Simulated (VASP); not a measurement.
# LiZnSO4F (Pnma) in VASP: electric field gradients with r2SCAN

Aim: the electric field gradients of LiZnSO4F with r2SCAN.

Program: VASP 6.6.1. These are calculated values, not measurements. Logs are shortened: lines on timing, memory, paths and dates and some standing lists are left out, and cuts for length are marked.

### 1 The cell of the first run

It takes space group Pnma (No. 62, orthorhombic). Conventional cell: a = 7.565 Å, b = 6.375 Å, c = 7.579 Å, α = 90.00°, β = 90.00°, γ = 90.00°. Li (site symmetry -1) has 2 F at 2.04 Å and 4 O at 2.10 to 2.24 Å within 2.7 Å. Zn (site symmetry m) has 4 O at 2.00 to 2.50 Å and 2 F at 2.03 to 2.18 Å within 2.7 Å. Within 2.0 Å of S (site symmetry m) lie 4 O at 1.47 to 1.50 Å. O (site symmetry 1) has 1 S at 1.50 Å and 1 Zn at 2.04 Å and 1 Li at 2.10 Å within 2.2 Å. O (site symmetry m) has 1 S at 1.49 Å within 2.0 Å. O (site symmetry m) has 1 S at 1.47 Å and 1 Zn at 2.00 Å within 2.1 Å. Within 2.8 Å of F (site symmetry m) lie 2 Zn at 2.03 to 2.18 Å and 2 Li at 2.04 Å and 3 O at 2.63 to 2.77 Å.

### 2 Electric field gradients, r2SCAN

POSCAR

```
LiZnSO4F
1.0
    7.5648250000      0.0000000000      0.0000000000
    0.0000000000      6.3750480000      0.0000000000
    0.0000000000      0.0000000000      7.5792130000
Li Zn S O F
4 4 4 16 4
Direct
    0.0000000000      0.0000000000      0.0000000000
    0.5000000000      0.5000000000      0.5000000000
    0.0000000000      0.5000000000      0.0000000000
    0.5000000000      0.0000000000      0.5000000000
    0.1418940000      0.2500000000      0.2944720000
    0.6418940000      0.2500000000      0.2055280000
    0.8581060000      0.7500000000      0.7055280000
    0.3581060000      0.7500000000      0.7944720000
    0.3683260000      0.2500000000      0.8585100000
    0.8683260000      0.2500000000      0.6414900000
    0.6316740000      0.7500000000      0.1414900000
    0.1316740000      0.7500000000      0.3585100000
    0.1318320000      0.5631180000      0.2386640000
    0.6318320000      0.9368820000      0.2613360000
    0.8681680000      0.0631180000      0.7613360000
    0.3681680000      0.4368820000      0.7386640000
    0.8681680000      0.4368820000      0.7613360000
    0.3681680000      0.0631180000      0.7386640000
    0.1318320000      0.9368820000      0.2386640000
    0.6318320000      0.5631180000      0.2613360000
    0.2066740000      0.2500000000      0.9703770000
    0.7066740000      0.2500000000      0.5296230000
    0.7933260000      0.7500000000      0.0296230000
    0.2933260000      0.7500000000      0.4703770000
    0.0303910000      0.2500000000      0.5341420000
    0.5303910000      0.2500000000      0.9658580000
    0.9696090000      0.7500000000      0.4658580000
    0.4696090000      0.7500000000      0.0341420000
    0.4005260000      0.2500000000      0.3638210000
    0.9005260000      0.2500000000      0.1361790000
    0.5994740000      0.7500000000      0.6361790000
    0.0994740000      0.7500000000      0.8638210000
```

INCAR.step1

```
ALGO = Normal ; EDIFF = 1E-4
ENCUT = 520 ; GGA = PE
ISMEAR = -1 ; LASPH = T
LCHARG = F ; LREAL = Auto
LUSENCCL = F ; LWAVE = T
NBANDS = 126 ; NELM = 100
PREC = Accurate ; SIGMA = 0.02
```

INCAR.step2

```
ALGO = Normal ; EDIFF = 1E-8
ENCUT = 520 ; ISIF = 2
ISMEAR = -1 ; ISTART = 1
LASPH = T ; LCHARG = F
LEFG = T ; LMIXTAU = T
LREAL = Auto ; LUSENCCL = F
LWAVE = F ; METAGGA = R2SCAN
NBANDS = 126 ; NELM = 100
PREC = Accurate ; SIGMA = 0.02
```

KPOINTS

```
k-points
0
Gamma
  3 3 3
```

Potentials or basis: VASP PAW PBE potentials, release 64 (Li_sv, Zn, S, O, F).

Command:

```bash
$ cat potpaw_PBE.64/Li_sv/POTCAR potpaw_PBE.64/Zn/POTCAR potpaw_PBE.64/S/POTCAR potpaw_PBE.64/O/POTCAR potpaw_PBE.64/F/POTCAR > POTCAR
$ cp INCAR.step1 INCAR
$ mpirun -np 1 vasp_std > vasp.out
$ cp INCAR.step2 INCAR
$ mpirun -np 1 vasp_std > vasp.out
```

OUTCAR:

```text
EDIFF = 1E-8
   ENCUT = 520
   ISIF = 2
   ISMEAR = -1
   ISTART = 1
   LASPH = T
   LREAL = Auto
   METAGGA = R2SCAN
   NELM = 100
   PREC = Accurate

 ion  position               nearest neighbor table
   1  0.000  0.000  0.000-  30 2.04  32 2.04  15 2.10  19 2.10  21 2.24  23 2.24
   2  0.500  0.500  0.500-  29 2.04  31 2.04  16 2.10  20 2.10  22 2.24  24 2.24
   3  0.000  0.500  0.000-  30 2.04  32 2.04  13 2.10  17 2.10  21 2.24  23 2.24
   4  0.500  0.000  0.500-  29 2.04  31 2.04  14 2.10  18 2.10  22 2.24  24 2.24
   5  0.142  0.250  0.294-  25 2.00  29 2.03  13 2.04  19 2.04  30 2.18  21 2.50
   6  0.642  0.250  0.206-  26 2.00  30 2.03  14 2.04  20 2.04  29 2.18  22 2.50
   7  0.858  0.750  0.706-  27 2.00  31 2.03  15 2.04  17 2.04  32 2.18  23 2.50
   8  0.358  0.750  0.794-  28 2.00  32 2.03  16 2.04  18 2.04  31 2.18  24 2.50
   9  0.368  0.250  0.859-  26 1.47  21 1.49  16 1.50  18 1.50
  10  0.868  0.250  0.641-  25 1.47  22 1.49  15 1.50  17 1.50
  11  0.632  0.750  0.141-  28 1.47  23 1.49  14 1.50  20 1.50
  12  0.132  0.750  0.359-  27 1.47  24 1.49  13 1.50  19 1.50
  13  0.132  0.563  0.239-  12 1.50   5 2.04   3 2.10
  14  0.632  0.937  0.261-  11 1.50   6 2.04   4 2.10
  15  0.868  0.063  0.761-  10 1.50   7 2.04   1 2.10
  16  0.368  0.437  0.739-   9 1.50   8 2.04   2 2.10
  17  0.868  0.437  0.761-  10 1.50   7 2.04   3 2.10
  18  0.368  0.063  0.739-   9 1.50   8 2.04   4 2.10
  19  0.132  0.937  0.239-  12 1.50   5 2.04   1 2.10
  20  0.632  0.563  0.261-  11 1.50   6 2.04   2 2.10
  21  0.207  0.250  0.970-   9 1.49   3 2.24   1 2.24   5 2.50
  22  0.707  0.250  0.530-  10 1.49   4 2.24   2 2.24   6 2.50
  23  0.793  0.750  0.030-  11 1.49   3 2.24   1 2.24   7 2.50
  24  0.293  0.750  0.470-  12 1.49   4 2.24   2 2.24   8 2.50
  25  0.030  0.250  0.534-  10 1.47   5 2.00
  26  0.530  0.250  0.966-   9 1.47   6 2.00
  27  0.970  0.750  0.466-  12 1.47   7 2.00
  28  0.470  0.750  0.034-  11 1.47   8 2.00
  29  0.401  0.250  0.364-   5 2.03   4 2.04   2 2.04   6 2.18
  30  0.901  0.250  0.136-   6 2.03   3 2.04   1 2.04   5 2.18
  31  0.599  0.750  0.636-   7 2.03   4 2.04   2 2.04   8 2.18
  32  0.099  0.750  0.864-   8 2.03   3 2.04   1 2.04   7 2.18

  LATTYP: Found a simple orthorhombic cell.
 ALAT       =     6.3750480000
 B/A-ratio  =     1.1866302811
 C/A-ratio  =     1.1888872052

  Lattice vectors:

 A1 = (   0.0000000000,  -6.3750480000,   0.0000000000)
 A2 = (   7.5648250000,   0.0000000000,   0.0000000000)
 A3 = (   0.0000000000,   0.0000000000,   7.5792130000)

Analysis of symmetry for initial positions (statically):
=====================================================================
 Subroutine PRICEL returns:
 Original cell was already a primitive cell.

 Routine SETGRP: Setting up the symmetry group for a
 simple orthorhombic supercell.

 Subroutine GETGRP returns: Found  8 space group operations
 (whereof  2 operations were pure point group operations)
 out of a pool of  8 trial point group operations.

The static configuration has the point symmetry S_2 .
 The point group associated with its full space group is D_2h.

Analysis of symmetry for dynamics (positions and initial velocities):
=====================================================================
 Subroutine PRICEL returns:
 Original cell was already a primitive cell.

 Routine SETGRP: Setting up the symmetry group for a
 simple orthorhombic supercell.

 Subroutine GETGRP returns: Found  8 space group operations
 (whereof  2 operations were pure point group operations)
 out of a pool of  8 trial point group operations.

The dynamic configuration has the point symmetry S_2 .
 The point group associated with its full space group is D_2h.

 Subroutine INISYM returns: Found  8 space group operations
 (whereof  2 operations are pure point group operations),
 and found     1 'primitive' translations

----------------------------------------------------------------------------------------

                                     Primitive cell

[... 139 lines left out ...]
   ISIF   =      2    stress and relaxation
   ISYM   =      2    0-nonsym 1-usesym 2-fastsym
   POTIM  = 0.5000    time-step for ionic-motion
   TEBEG  =    0.0;   TEEND  =   0.0 temperature during run
   PSTRESS=    0.0 pullay stress
   NELECT =     208.0000    total number of electrons
   NUPDOWN=      -1.0000    fix difference up-down
   EMIN   =  10.00;   EMAX   =-10.00  energy-range for DOS
   EFERMI =   0.00;   METHOD = LEGACY
   ISMEAR =    -1;   SIGMA  =   0.02  broadening in eV -4-tet -1-fermi 0-gaus
   EFERMI_NEDOS =   21; number of points for ismear=-14 and -15
   IALGO  =     38    algorithm
   IMIX   =      4    mixing-type and parameters
     AMIX     =   0.40;   BMIX     =  1.00
     AMIX_MAG =   1.60;   BMIX_MAG =  1.00
  volume/ion in A,a.u.               =      11.42        77.08
  Fermi-wavevector in a.u.,A,eV,Ry     =   1.356627  2.563653 25.040663  1.840437
  Thomas-Fermi vector in A             =   2.483614
   LORBIT       =      0    0 simple, 1 ext, 2 COOP (PROOUT), +10 PAW based schemes
   METAGGA = R2SCAN    functional components
   LHFCALC =     F    Hartree Fock is set to
   AEXX    =    0.0000 exact exchange contribution
   IVDW    =     0    specifies the selected vdW correction
   LEPSILON=     F    determine dielectric tensor
   LRPA    =     F    only Hartree local field effects (RPA)
 non-spin polarized calculation
  energy-cutoff  :      520.00
  volume of cell :      365.52
 maximum number of plane-waves:      9860
   NGX = 29   NGY = 23   NGZ = 29

 number of electron     207.9999988 magnetization

 Free energy of the ion-electron system (eV)
  ---------------------------------------------------
  ext. energy  EPLUGINS =         0.00000000
  ---------------------------------------------------
  free energy    TOTEN  =      -248.67877683 eV

  energy without entropy =     -248.67877683  energy(sigma->0) =     -248.67877683

 E-fermi :   0.6011     XC(G=0): -10.3545

 val. band max:        0.0168895406   @ k =   0.0000   0.3333   0.0000
 cond. band min:       4.9996398371   @ k =   0.0000   0.0000   0.0000
 fundamental gap:      4.9827502965
 Fermi energy:         0.6010804462

 k-point     1 :       0.0000    0.0000    0.0000
  band No.  band energies     occupation
      1     -43.8971      2.00000
      2     -43.8971      2.00000
      3     -43.8918      2.00000
      4     -43.8917      2.00000
      5     -23.9164      2.00000
      6     -23.8218      2.00000
[... 941 lines left out ...]
    115       9.6710      0.00000
    116       9.7095      0.00000
 [bands above 116 left out]

------------------------ aborting loop because EDIFF is reached ----------------------------------------

  FORCE on cell =-STRESS in cart. coord.  units (eV):
  Direction    XX          YY          ZZ          XY          YZ          ZX
  --------------------------------------------------------------------------------------
  -------------------------------------------------------------------------------------
  Total      -14.1849056    -13.8510345    -12.9900597     -0.0000000      0.0000000      0.0000000
  in kB      -62.1771161    -60.7136492    -56.9397128     -0.0000000      0.0000000      0.0000000
  external PRESSURE =     -59.9434927 kB  Pullay stress =       0.0000000 kB

 VOLUME and BASIS-vectors are now :
 -----------------------------------------------------------------------------
  energy-cutoff  :      520.00
  volume of cell :      365.52
      direct lattice vectors                 reciprocal lattice vectors
     7.564825000  0.000000000  0.000000000     0.132190764  0.000000000  0.000000000
     0.000000000  6.375048000  0.000000000     0.000000000  0.156861564  0.000000000
     0.000000000  0.000000000  7.579213000     0.000000000  0.000000000  0.131939820

 POSITION                                       TOTAL-FORCE (eV/Angst)
 -----------------------------------------------------------------------------------
      0.00000      0.00000      0.00000         0.000000      0.000000      0.000000
      3.78241      3.18752      3.78961         0.000000      0.000000      0.000000
      0.00000      3.18752      0.00000         0.000000      0.000000      0.000000
      3.78241      0.00000      3.78961         0.000000      0.000000      0.000000
      1.07340      1.59376      2.23187         0.014506      0.000000     -0.061127
      4.85582      1.59376      1.55774         0.014506      0.000000      0.061127
[... 24 lines left out ...]
      4.53492      4.78129      4.82174         0.028243      0.000000      0.096313
      0.75250      4.78129      6.54708         0.028243      0.000000     -0.096313
 -----------------------------------------------------------------------------------
    total drift:                                0.000000      0.000000      0.000000

  FREE ENERGIE OF THE ION-ELECTRON SYSTEM (eV)
  ---------------------------------------------------
  free  energy   TOTEN  =      -248.6787768327 eV

  energy  without entropy=     -248.6787768327  energy(sigma->0) =     -248.67877683

 Electric field gradients (V/A^2)
---------------------------------------------------------------------
 ion       V_xx      V_yy      V_zz      V_xy      V_xz      V_yz
---------------------------------------------------------------------
   1       0.138    -0.178     0.040     0.448     0.149     0.183
   2       0.138    -0.178     0.040    -0.448    -0.149     0.183
   3       0.138    -0.178     0.040    -0.448     0.149    -0.183
   4       0.138    -0.178     0.040     0.448    -0.149    -0.183
   5       1.751   -35.758    34.007    -0.000     2.123     0.000
   6       1.751   -35.758    34.007    -0.000    -2.123     0.000
[... 24 lines left out ...]
  31      68.835   -42.255   -26.580    -0.000    -0.228     0.000
  32      68.835   -42.255   -26.580     0.000     0.228     0.000
---------------------------------------------------------------------

 Electric field gradients after diagonalization (V/A^2)
 (convention: |V_zz| > |V_xx| > |V_yy|)
----------------------------------------------------------------------
 ion       V_xx      V_yy      V_zz     asymmetry (V_yy - V_xx)/ V_zz
----------------------------------------------------------------------
   1      -0.503    -0.053     0.556       0.809
   2      -0.503    -0.053     0.556       0.809
   3      -0.503    -0.053     0.556       0.809
   4      -0.503    -0.053     0.556       0.809
   5      34.146     1.612   -35.758       0.910
   6      34.146     1.612   -35.758       0.910
[... 24 lines left out ...]
  31     -42.255   -26.580    68.836       0.228
  32     -42.255   -26.580    68.836       0.228
----------------------------------------------------------------------

           NMR quadrupolar parameters

 Cq : quadrupolar parameter    Cq=e*Q*V_zz/h
 eta: asymmetry parameters     (V_yy - V_xx)/ V_zz
 Q  : nuclear electric quadrupole moment in mb (millibarn)
----------------------------------------------------------------------
 ion       Cq(MHz)       eta       Q (mb)
----------------------------------------------------------------------
   1       0.001       0.809       1.000
   2       0.001       0.809       1.000
   3       0.001       0.809       1.000
   4       0.001       0.809       1.000
   5      -0.086       0.910       1.000
   6      -0.086       0.910       1.000
[... 24 lines left out ...]
  31       0.166       0.228       1.000
  32       0.166       0.228       1.000
----------------------------------------------------------------------
```

Run time: 7.6 min. Hardware: 1 × NVIDIA H100 80GB with 1 thread of Intel Xeon Platinum 8481C at 2.70GHz (Sapphire Rapids), shared host; peak memory 1.5 GiB.

What came out:

```
Free energy                             : -248.6788 eV
Largest force                           : 0.624 eV/Å
Band gap on the k mesh                  : 4.98 eV (least direct gap 5.10 eV)
Largest electric field gradient by atom : Li +0.6; Zn -35.8; S -7.3; O +149.7, +144.0, +149.8 (each value once); F +68.8 V/Å²
```

Forces on the atoms (eV/Å):
```
Li   0.000  0.000  0.000
Li   0.000  0.000  0.000
Li   0.000  0.000  0.000
Li   0.000  0.000  0.000
Zn   0.015  0.000 -0.061
Zn   0.015  0.000  0.061
Zn  -0.015  0.000  0.061
Zn  -0.015  0.000 -0.061
S   -0.208  0.000 -0.095
S   -0.208  0.000  0.095
S    0.208  0.000  0.095
S    0.208  0.000 -0.095
O    0.008  0.247  0.392
O    0.008 -0.247 -0.392
O   -0.008  0.247 -0.392
O   -0.008 -0.247  0.392
O   -0.008 -0.247 -0.392
O   -0.008  0.247  0.392
O    0.008 -0.247  0.392
O    0.008  0.247 -0.392
O    0.533  0.000 -0.325
O    0.533  0.000  0.325
O   -0.533  0.000  0.325
O   -0.533  0.000 -0.325
O   -0.359  0.000  0.167
O   -0.359  0.000 -0.167
O    0.359  0.000 -0.167
O    0.359  0.000  0.167
F   -0.028  0.000 -0.096
F   -0.028  0.000  0.096
F    0.028  0.000  0.096
F    0.028  0.000 -0.096
```

Electric field gradients, principal values (V/Å²):
| atom | least | middle | greatest (by size) |
| --- | --- | --- | --- |
| 1 Li | -0.053 | -0.503 | 0.556 |
| 2 Li | -0.053 | -0.503 | 0.556 |
| 3 Li | -0.053 | -0.503 | 0.556 |
| 4 Li | -0.053 | -0.503 | 0.556 |
| 5 Zn | 1.612 | 34.146 | -35.758 |
| 6 Zn | 1.612 | 34.146 | -35.758 |
| 7 Zn | 1.612 | 34.146 | -35.758 |
| 8 Zn | 1.612 | 34.146 | -35.758 |
| 9 S | 1.147 | 6.158 | -7.305 |
| 10 S | 1.147 | 6.158 | -7.305 |
| 11 S | 1.147 | 6.158 | -7.305 |
| 12 S | 1.147 | 6.158 | -7.305 |
| 13 O | -53.577 | -96.119 | 149.696 |
| 14 O | -53.577 | -96.119 | 149.696 |
| 15 O | -53.577 | -96.119 | 149.696 |
| 16 O | -53.577 | -96.119 | 149.696 |
| 17 O | -53.577 | -96.119 | 149.696 |
| 18 O | -53.577 | -96.119 | 149.696 |
| 19 O | -53.577 | -96.119 | 149.696 |
| 20 O | -53.577 | -96.119 | 149.696 |
| 21 O | -69.508 | -74.518 | 144.026 |
| 22 O | -69.508 | -74.518 | 144.026 |
| 23 O | -69.508 | -74.518 | 144.026 |
| 24 O | -69.508 | -74.518 | 144.026 |
| 25 O | -70.308 | -79.478 | 149.786 |
| 26 O | -70.308 | -79.478 | 149.786 |
| 27 O | -70.308 | -79.478 | 149.786 |
| 28 O | -70.308 | -79.478 | 149.786 |
| 29 F | -26.580 | -42.255 | 68.836 |
| 30 F | -26.580 | -42.255 | 68.836 |
| 31 F | -26.580 | -42.255 | 68.836 |
| 32 F | -26.580 | -42.255 | 68.836 |

Caveat: the cutoff is under 1.25 times the usual one of these potentials, so pressure, stress and relaxed cells hold a basis-set (Pulay) error; without QUAD_EFG the Cq values of the log hold for a quadrupole moment of 1 mb, not for the nuclei; the PAW data sets were made with another functional, which shifts forces and pressure a little. A k mesh can miss the band edges.
